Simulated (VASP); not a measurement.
# Si30Ge (a cell with a defect) in VASP: a series of runs

Runs on Si30Ge (a cell with a defect). Level: HSE06. Tasks: single point.

All numbers are computed with VASP 6.6.1; they aren't measurements. Logs are shortened: lines on timing, memory, paths and dates and some standing lists are left out, and cuts for length are marked.

**1. The cell of the first run**

The cell holds a defect, 31 atoms: a = 9.474 Å, b = 9.474 Å, c = 9.474 Å, α = 109.47°, β = 109.47°, γ = 109.47°.

**2. Single point, HSE06**

POSCAR reads:

```
Si30Ge
1.0
   -5.4697269702      5.4697269702      5.4697269702
    5.4697269702     -5.4697269702      5.4697269702
    5.4697269702      5.4697269702     -5.4697269702
Si Ge
30 1
Direct
   -0.0046086882     -0.0062079174      0.2446559079
    0.0060022411      0.2524279677      0.0133185673
   -0.0007602418      0.4996535502      0.7536484189
    0.0103299894      0.7479985037      0.5024111146
    0.2506027039      0.0000583788     -0.0002000238
    0.2472220662      0.2565211021      0.7429931425
    0.2532225895      0.7468603364      0.2605456156
    0.5012676863      0.0054346632      0.7505392685
    0.4950996454      0.2550324533      0.4963352848
    0.5054485849      0.4996494218      0.2466474419
    0.4903334448      0.7427986330     -0.0138112158
    0.7502202053     -0.0006954671      0.4994196169
    0.7619334025      0.2512607846      0.2540319180
    0.7507504340      0.4996185690     -0.0011574697
    0.7398463887      0.7443168406      0.7410122775
    0.0011927481     -0.0037449799      0.4980574504
    0.0265568253      0.2622001499      0.2782370805
    0.0027379530      0.4996294939      0.0058406669
   -0.0038937625      0.7483967856      0.7487309323
    0.2494805427     -0.0046454667      0.2509462401
    0.2517868344      0.2525664395     -0.0032691075
    0.2354394023      0.4997305274      0.7218371335
    0.2640003635      0.7369993925      0.5156948799
    0.5045817967      0.0030658679      0.0014908088
    0.4988036388      0.2534011746      0.7471936380
    0.4989113722      0.7467663230      0.2438786670
    0.7538077828      0.0039620252      0.7552522753
    0.7473141969      0.2509573773      0.4999801811
    0.7566060917      0.4996363999      0.2504824537
    0.7450183542      0.7458060867     -0.0065878102
    0.4565513467      0.4997528717      0.4838053514
```

INCAR.step1 reads:

```
SYSTEM = Si30Ge
  PREC = Accurate
  ENCUT = 410
  EDIFF = 1E-5
  ISMEAR = -1
  SIGMA = 0.01
  LREAL = Auto
  LASPH = .TRUE.
  NELM = 120
  ALGO = Normal
  ISIF = 2
  LWAVE = .TRUE.
  GGA = PE
  NELECT = 136.0
  NBANDS = 88
  GGA_COMPAT = .FALSE.
```

INCAR.step2 reads:

```
SYSTEM = Si30Ge
  PREC = Accurate
  ENCUT = 410
  EDIFF = 1E-6
  ISMEAR = -1
  SIGMA = 0.01
  LREAL = Auto
  LASPH = .TRUE.
  NELM = 120
  ALGO = Normal
  ISIF = 2
  LWAVE = .FALSE.
  LCHARG = .TRUE.
  GGA = PE
  LHFCALC = .TRUE.
  HFSCREEN = 0.2079
  PRECFOCK = Fast
  LELF = .TRUE.
  LVHAR = .TRUE.
  ISTART = 1
  NELECT = 136.0
  NBANDS = 88
  GGA_COMPAT = .FALSE.
```

KPOINTS reads:

```
Automatic mesh
0
Gamma
  1 1 1
  0.25 0.25 0.25
```

Potentials or basis: VASP PAW PBE potentials, release 64 (Si, Ge_d).

Command:

```console
cat potpaw_PBE.64/Si/POTCAR potpaw_PBE.64/Ge_d/POTCAR > POTCAR
cp INCAR.step1 INCAR
mpirun -np 1 vasp_std > vasp.out
cp INCAR.step2 INCAR
mpirun -np 1 vasp_std > vasp.out
```

OUTCAR:

```text
SYSTEM = Si30Ge
   PREC = Accurate
   ENCUT = 410
   EDIFF = 1E-6
   ISMEAR = -1
   LREAL = Auto
   LASPH = .TRUE.
   NELM = 120
   ISIF = 2
   GGA = PE
   LHFCALC = .TRUE.
   HFSCREEN = 0.2079
   PRECFOCK = Fast
   ISTART = 1
   NELECT = 136.0

 ion  position               nearest neighbor table
   1  0.995  0.994  0.245-  17 2.36  30 2.37  16 2.38  20 2.38
   2  0.006  0.252  0.013-  18 2.38  21 2.39  27 2.40  17 2.42
   3  0.999  0.500  0.754-  22 2.36  18 2.38  19 2.38  28 2.38
   4  0.010  0.748  0.502-  19 2.38  29 2.38  16 2.40  23 2.40
   5  0.251  0.000  1.000-  24 2.39  19 2.39  20 2.40  21 2.40
   6  0.247  0.257  0.743-  16 2.38  25 2.38  21 2.40  22 2.41
[... 8 lines left out ...]
  15  0.740  0.744  0.741-  30 2.37  27 2.37  19 2.39  31 2.50
  16  0.001  0.996  0.498-   1 2.38   6 2.38  12 2.39   4 2.40
  17  0.027  0.262  0.278-   1 2.36  13 2.40   2 2.42
  18  0.003  0.500  0.006-  14 2.37   2 2.38   7 2.38   3 2.38
  19  0.996  0.748  0.749-   4 2.38   3 2.38  15 2.39   5 2.39
  20  0.249  0.995  0.251-   9 2.37   1 2.38   7 2.40   5 2.40
  21  0.252  0.253  0.997-  10 2.37   2 2.39   5 2.40   6 2.40
  22  0.235  0.500  0.722-   3 2.36  11 2.41   6 2.41
  23  0.264  0.737  0.516-   8 2.36   4 2.40   7 2.42
  24  0.505  0.003  0.001-   8 2.37  11 2.38   5 2.39  13 2.40
  25  0.499  0.253  0.747-   8 2.37  14 2.37   9 2.37   6 2.38
  26  0.499  0.747  0.244-  10 2.37   7 2.39  12 2.40  11 2.40
  27  0.754  0.004  0.755-  15 2.37   8 2.38   2 2.40  12 2.40
  28  0.747  0.251  0.500-  13 2.38   3 2.38   9 2.39  12 2.39
  29  0.757  0.500  0.250-  14 2.37  10 2.37  13 2.38   4 2.38
  30  0.745  0.746  0.993-   1 2.37  14 2.37  15 2.37  11 2.38
  31  0.457  0.500  0.484-  10 2.44  15 2.50   9 2.50

  LATTYP: Found a body centered cubic cell.
 ALAT       =    10.9394539404

  Lattice vectors:

 A1 = (  -5.4697269702,   5.4697269702,   5.4697269702)
 A2 = (   5.4697269702,  -5.4697269702,   5.4697269702)
 A3 = (   5.4697269702,   5.4697269702,  -5.4697269702)

Analysis of symmetry for initial positions (statically):
=====================================================================
 Subroutine PRICEL returns:
 Original cell was already a primitive cell.

 Routine SETGRP: Setting up the symmetry group for a
 body centered cubic supercell.

 Subroutine GETGRP returns: Found  1 space group operations
 (whereof  1 operations were pure point group operations)
 out of a pool of 48 trial point group operations.

The static configuration has the point symmetry C_1 .

Analysis of symmetry for dynamics (positions and initial velocities):
=====================================================================
 Subroutine PRICEL returns:
 Original cell was already a primitive cell.

 Routine SETGRP: Setting up the symmetry group for a
 body centered cubic supercell.

 Subroutine GETGRP returns: Found  1 space group operations
 (whereof  1 operations were pure point group operations)
 out of a pool of 48 trial point group operations.

The dynamic configuration has the point symmetry C_1 .

 Subroutine INISYM returns: Found  1 space group operations
 (whereof  1 operations are pure point group operations),
 and found     1 'primitive' translations

----------------------------------------------------------------------------------------

                                     Primitive cell

  volume of cell :     654.5713

  direct lattice vectors                    reciprocal lattice vectors
    -5.469726970  5.469726970  5.469726970     0.000000000  0.091412241  0.091412241
     5.469726970 -5.469726970  5.469726970     0.091412241  0.000000000  0.091412241
     5.469726970  5.469726970 -5.469726970     0.091412241  0.091412241  0.000000000

  length of vectors
     9.473845016  9.473845016  9.473845016     0.129276431  0.129276431  0.129276431

  position of ions in fractional coordinates (direct lattice)
     0.995391312  0.993792083  0.244655908
     0.006002241  0.252427968  0.013318567
     0.999239758  0.499653550  0.753648419
     0.010329989  0.747998504  0.502411115
     0.250602704  0.000058379  0.999799976
     0.247222066  0.256521102  0.742993142
[... 23 lines left out ...]
     0.745018354  0.745806087  0.993412190
     0.456551347  0.499752872  0.483805351

  ion indices of the primitive-cell ions
   primitive index   ion index
                 1           1
                 2           2
                 3           3
                 4           4
                 5           5
                 6           6
[... 23 lines left out ...]
                30          30
                31          31

----------------------------------------------------------------------------------------

 KPOINTS: Automatic mesh

Automatic generation of k-mesh.
 Grid dimensions read from file:
 generate k-points for:    1    1    1

 Generating k-lattice:

  Cartesian coordinates                     Fractional coordinates (reciprocal lattice)
[... 34 lines left out ...]
   ENCUT  =  410.0 eV  30.13 Ry    5.49 a.u.  15.64 15.64 15.64*2*pi/ulx,y,z
   NELM   =    120;   NELMIN=  2; NELMDL=  0     # of ELM steps
   EDIFF  = 0.1E-05   stopping-criterion for ELM
   LREAL  =      T    real-space projection
   EDIFFG = 0.1E-04   stopping-criterion for IOM
   NSW    =      0    number of steps for IOM
   IBRION =     -1    ionic relax: 0-MD 1-quasi-New 2-CG
   NFREE  =      0    steps in history (QN), initial steepest desc. (CG)
   ISIF   =      2    stress and relaxation
   ISYM   =      3    0-nonsym 1-usesym 2-fastsym
   POTIM  = 0.5000    time-step for ionic-motion
   TEBEG  =    0.0;   TEEND  =   0.0 temperature during run
   PSTRESS=    0.0 pullay stress
   NELECT =     136.0000    total number of electrons
   NUPDOWN=      -1.0000    fix difference up-down
   EMIN   =  10.00;   EMAX   =-10.00  energy-range for DOS
   EFERMI =   0.00;   METHOD = LEGACY
   ISMEAR =    -1;   SIGMA  =   0.01  broadening in eV -4-tet -1-fermi 0-gaus
   EFERMI_NEDOS =   21; number of points for ismear=-14 and -15
   IALGO  =     38    algorithm
   IMIX   =      1    mixing-type and parameters
     AMIX     =   0.40;   BMIX     =  1.00
     AMIX_MAG =   1.60;   BMIX_MAG =  1.00
  volume/ion in A,a.u.               =      21.12       142.49
  Fermi-wavevector in a.u.,A,eV,Ry     =   0.969621  1.832319 12.791728  0.940165
  Thomas-Fermi vector in A             =   2.099689
   LORBIT       =      0    0 simple, 1 ext, 2 COOP (PROOUT), +10 PAW based schemes
   GGA     = PE    functional components
   LHFCALC =     T    Hartree Fock is set to
   PRECFOCK=fast      Normal, Fast or Accurate (Low or Medium for compatibility)
   ENCUT4O =  -1.0   cutoff for four orbital integrals eV
   NKREDX  =     1    reduce k-point grid by
   NKREDY  =     1    reduce k-point grid by
   NKREDZ  =     1    reduce k-point grid by
   AEXX    =    0.2500 exact exchange contribution
   HFSCREEN=    0.2079 screening length (either q_TF or 0.3 A-1)
   HFSCREENC=   0.2079 screening length for correlation (either q_TF or 0.3 A-1)
   ENCUTFOCK=  -1.0 apply spherical cutoff to Coloumb kernel
   IVDW    =     0    specifies the selected vdW correction
   LEPSILON=     F    determine dielectric tensor
   LRPA    =     F    only Hartree local field effects (RPA)
 non-spin polarized calculation
  energy-cutoff  :      410.00
  volume of cell :      654.57
 maximum number of plane-waves:     12328
 NGX is ok and might be reduce to    64
  NGX = 32; NGY = 32; NGZ = 32

 number of electron     135.9999996 magnetization

 Free energy of the ion-electron system (eV)
  ---------------------------------------------------
  ext. energy  EPLUGINS =         0.00000000
  ---------------------------------------------------
  free energy    TOTEN  =      -175.80363827 eV

  energy without entropy =     -175.80363827  energy(sigma->0) =     -175.80363827

 E-fermi :   5.7917     XC(G=0):  -7.7746

 val. band max:        5.5485767250   @ k =   0.2500   0.2500   0.2500
 cond. band min:       6.0737522989   @ k =   0.2500   0.2500   0.2500
 fundamental gap:      0.5251755739
 Fermi energy:         5.7916777424

 k-point     1 :       0.2500    0.2500    0.2500
  band No.  band energies     occupation
      1     -21.7778      2.00000
      2     -21.7765      2.00000
      3     -21.7573      2.00000
      4     -21.7513      2.00000
      5     -21.7490      2.00000
      6      -7.2807      2.00000
[... 72 lines left out ...]
     79       7.3575      0.00000
     80       7.4008      0.00000
 [bands above 80 left out]

------------------------ aborting loop because EDIFF is reached ----------------------------------------

  FORCE on cell =-STRESS in cart. coord.  units (eV):
  Direction    XX          YY          ZZ          XY          YZ          ZX
  --------------------------------------------------------------------------------------
  -------------------------------------------------------------------------------------
  Total        9.7021201     -2.3600633      9.6986897     -0.4732716      0.4516226      0.4293253
  in kB       23.7476311     -5.7766665     23.7392346     -1.1584148      1.1054252      1.0508486
  external PRESSURE =      13.9033997 kB  Pullay stress =       0.0000000 kB

 VOLUME and BASIS-vectors are now :
 -----------------------------------------------------------------------------
  energy-cutoff  :      410.00
  volume of cell :      654.57
      direct lattice vectors                 reciprocal lattice vectors
    -5.469726970  5.469726970  5.469726970     0.000000000  0.091412241  0.091412241
     5.469726970 -5.469726970  5.469726970     0.091412241  0.000000000  0.091412241
     5.469726970  5.469726970 -5.469726970     0.091412241  0.091412241  0.000000000

 POSITION                                       TOTAL-FORCE (eV/Angst)
 -----------------------------------------------------------------------------------
      1.32945      1.34695      9.54209         0.012185     -0.000986      0.011892
      1.42073     -1.27503      1.34069        -0.008114      0.000016      0.032653
      1.38965      6.85485      4.07629        -0.002589      0.010634      0.003593
      6.78290     -1.28679      1.39980         0.014152     -0.001708     -0.023076
      4.09822      6.83904     -4.09759        -0.004431     -0.001480     -0.001901
      4.11483      4.01311     -1.30863        -0.019198      0.006170     -0.011720
[... 23 lines left out ...]
      5.43800      5.42938      2.72071         0.007183      0.011490     -0.000352
      2.88258      2.40998      2.58444        -0.157776      0.043525      0.156048
 -----------------------------------------------------------------------------------
    total drift:                                0.007077      0.002180     -0.003794

  FREE ENERGIE OF THE ION-ELECTRON SYSTEM (eV)
  ---------------------------------------------------
  free  energy   TOTEN  =      -175.8036382721 eV

  energy  without entropy=     -175.8036382721  energy(sigma->0) =     -175.80363827
```

Run time: 9.9 min. Hardware: 1 thread of Oxide Virtual Turin-like, shared host; peak memory 0.65 GiB.

Results:

```yaml
Free_energy: -175.8036 eV
Largest_force: 0.226 eV/Å
```

Forces in eV/Å, atoms in the order of the input:
```
Si   0.012 -0.001  0.012
Si  -0.008  0.000  0.033
Si  -0.003  0.011  0.004
Si   0.014 -0.002 -0.023
Si  -0.004 -0.001 -0.002
Si  -0.019  0.006 -0.012
Si  -0.034  0.001  0.007
Si  -0.012 -0.003 -0.012
Si   0.013 -0.022 -0.014
Si   0.041  0.015 -0.040
Si   0.011  0.009  0.024
Si   0.003 -0.001  0.005
Si   0.023 -0.001 -0.012
Si   0.004 -0.002 -0.005
Si   0.016 -0.024 -0.013
Si   0.001 -0.005  0.008
Si  -0.077  0.010 -0.083
Si  -0.004 -0.017  0.006
Si  -0.021  0.002 -0.004
Si   0.020 -0.006  0.001
Si   0.011  0.000 -0.005
Si   0.082 -0.037 -0.085
Si   0.083  0.012  0.079
Si  -0.009 -0.004 -0.002
Si   0.001  0.016 -0.005
Si   0.005 -0.001 -0.012
Si  -0.003 -0.006 -0.020
Si   0.003  0.003  0.020
Si   0.005 -0.007 -0.006
Si   0.007  0.011  0.000
Ge  -0.158  0.044  0.156
```

Levels at points of the mesh, in eV from the Fermi level:
```csv
k point,band 66,band 67,band 68,band 69,band 70,band 71
"(0.25, 0.25, 0.25)",-1.49,-0.31,-0.24,0.28,1.27,1.32
```

Caveat: the k points lie up to 0.81 Å⁻¹ apart, too coarse for converged energies, forces and pressures; the cell carries a net charge on a neutralising background, which shifts energy and pressure; the cell is charged against a uniform background, so pressure and absolute levels hang on convention; the PAW data sets were made with another functional, which shifts forces and pressure a little.

**3. Single point, HSE06**

POSCAR reads:

```
Si30Ge
1.0
   -5.4697269702      5.4697269702      5.4697269702
    5.4697269702     -5.4697269702      5.4697269702
    5.4697269702      5.4697269702     -5.4697269702
Si Ge
30 1
Direct
   -0.0033829441     -0.0038361258      0.2516139338
    0.0138968056      0.2632279215      0.0278750520
   -0.0041086366      0.4947826566      0.7496146528
    0.0149828605      0.7375201372      0.5003383080
    0.2510455177      0.0002491518      0.0003830652
    0.2453179615      0.2449709919      0.7489136455
    0.2561278247      0.7538353936      0.2497615932
    0.5066382152      0.0044362257      0.7507289006
    0.4878486344      0.2619591380      0.5001272343
    0.5053077274      0.5056519644      0.2473628083
    0.4861691715      0.7356352118     -0.0273263618
    0.7508181338     -0.0000623040      0.5002109850
    0.7464535342      0.2455138231      0.2511147231
    0.7509033157      0.5001023415      0.0001291699
    0.7583135811      0.7588287629      0.7534077518
    0.0025430121     -0.0107871594      0.5003226499
    0.0101662775      0.2598241183      0.2849062631
    0.0036727683      0.5017512883      0.0059556461
    0.0040673830      0.7471399862      0.7494247994
    0.2484774422      0.0032042137      0.2511442378
    0.2527735081      0.2532147196      0.0055642344
    0.2255567430      0.4751921832      0.7151453595
    0.2757075936      0.7416836395      0.5002516871
    0.4980329669     -0.0038533870     -0.0054144710
    0.4975762123      0.2523824878      0.7492325495
    0.4995645232      0.7487416068      0.2363761803
    0.7634678110      0.0127847123      0.7641308087
    0.7397788424      0.2517511606      0.5004276043
    0.7550196838      0.4980750025      0.2511948680
    0.7473360300      0.7478665740     -0.0050030955
    0.4816590266      0.5282076424      0.5003836636
```

INCAR.step1 reads:

```
SYSTEM = Si30Ge
PREC     = Accurate       ! precision mode
ENCUT    = 410            ! plane-wave cutoff, eV
EDIFF    = 1E-5           ! SCF threshold, eV
ISMEAR   = -1             ! smearing method
SIGMA    = 0.01           ! smearing width, eV
LREAL    = Auto         
LASPH    = .True.         ! aspherical terms in the spheres
NELM     = 120            ! most SCF steps
ALGO     = Normal         ! electronic algorithm
ISIF     = 2              ! what is computed and relaxed
LWAVE    = .True.         ! write WAVECAR
LCHARG   = .False.        ! write CHGCAR
GGA      = PE             ! functional
NBANDS   = 88             ! bands
GGA_COMPAT= .False.
```

INCAR.step2 reads:

```
SYSTEM = Si30Ge
PREC     = Accurate       ! precision mode
ENCUT    = 410            ! plane-wave cutoff, eV
EDIFF    = 1E-6           ! SCF threshold, eV
ISMEAR   = -1             ! smearing method
SIGMA    = 0.01           ! smearing width, eV
LREAL    = Auto         
LASPH    = .True.         ! aspherical terms in the spheres
NELM     = 120            ! most SCF steps
ALGO     = Normal         ! electronic algorithm
ISIF     = 2              ! what is computed and relaxed
LWAVE    = .False.        ! write WAVECAR
LCHARG   = .False.        ! write CHGCAR
GGA      = PE             ! functional
LHFCALC  = .True.         ! exact exchange
HFSCREEN = 0.2079         ! screening, 1/A
PRECFOCK = Fast         
ISTART   = 1            
NBANDS   = 88             ! bands
GGA_COMPAT= .False.
```

KPOINTS is that of step 2.

Potentials or basis: VASP PAW PBE potentials, release 64 (Si, Ge_d).

Command:

```console
cat potpaw_PBE.64/Si/POTCAR potpaw_PBE.64/Ge_d/POTCAR > POTCAR
cp INCAR.step1 INCAR
mpirun -np 1 vasp_std > vasp.out
cp INCAR.step2 INCAR
mpirun -np 1 vasp_std > vasp.out
```

Wall time 11 min (1 thread of Oxide Virtual Turin-like, shared host); peak memory 0.65 GiB.

It converged, with:

```
Free energy            : -187.5040 eV
Pressure               : -3.4 GPa
Largest force          : 0.214 eV/Å
Band gap on the k mesh : 0.86 eV
```

Forces in eV/Å, atoms in the order of the input:
```
Si   0.012  0.028 -0.004
Si  -0.015 -0.027  0.083
Si  -0.012 -0.032  0.000
Si   0.018 -0.021 -0.063
Si   0.001  0.000  0.004
Si  -0.028 -0.011 -0.002
Si  -0.028  0.004  0.001
Si  -0.004  0.028 -0.002
Si   0.017 -0.005 -0.058
Si   0.048 -0.019 -0.034
Si   0.019  0.015  0.084
Si   0.003  0.001  0.011
Si   0.027  0.010  0.002
Si  -0.001 -0.003  0.003
Si   0.011 -0.048 -0.039
Si  -0.002  0.001  0.044
Si   0.008  0.021 -0.157
Si   0.009  0.011  0.015
Si   0.001  0.007 -0.005
Si   0.000 -0.004 -0.006
Si  -0.001  0.000  0.009
Si  -0.012 -0.002 -0.165
Si  -0.008  0.014  0.151
Si  -0.008 -0.009  0.011
Si   0.005  0.002 -0.011
Si   0.006  0.000 -0.064
Si  -0.003 -0.002 -0.066
Si  -0.006 -0.004  0.050
Si  -0.009 -0.001 -0.007
Si   0.000  0.002  0.013
Ge  -0.047  0.044  0.204
```

Stress tensor (GPa, compression positive):
```
-4.90  0.16  0.03
 0.16 -4.90 -0.04
 0.03 -0.04 -0.38
```

Levels at points of the mesh, in eV from the valence-band top:
```csv
k point,band 64,band 65,band 66,band 67,band 68,band 69,band 70,band 71
"(0.25, 0.25, 0.25)",-0.94,-0.94,-0.86,0.00,0.86,0.88,1.84,1.95
```

Caveat: the k points lie up to 0.81 Å⁻¹ apart, too coarse for converged energies, forces and pressures; the PAW data sets were made with another functional, which shifts forces and pressure a little.
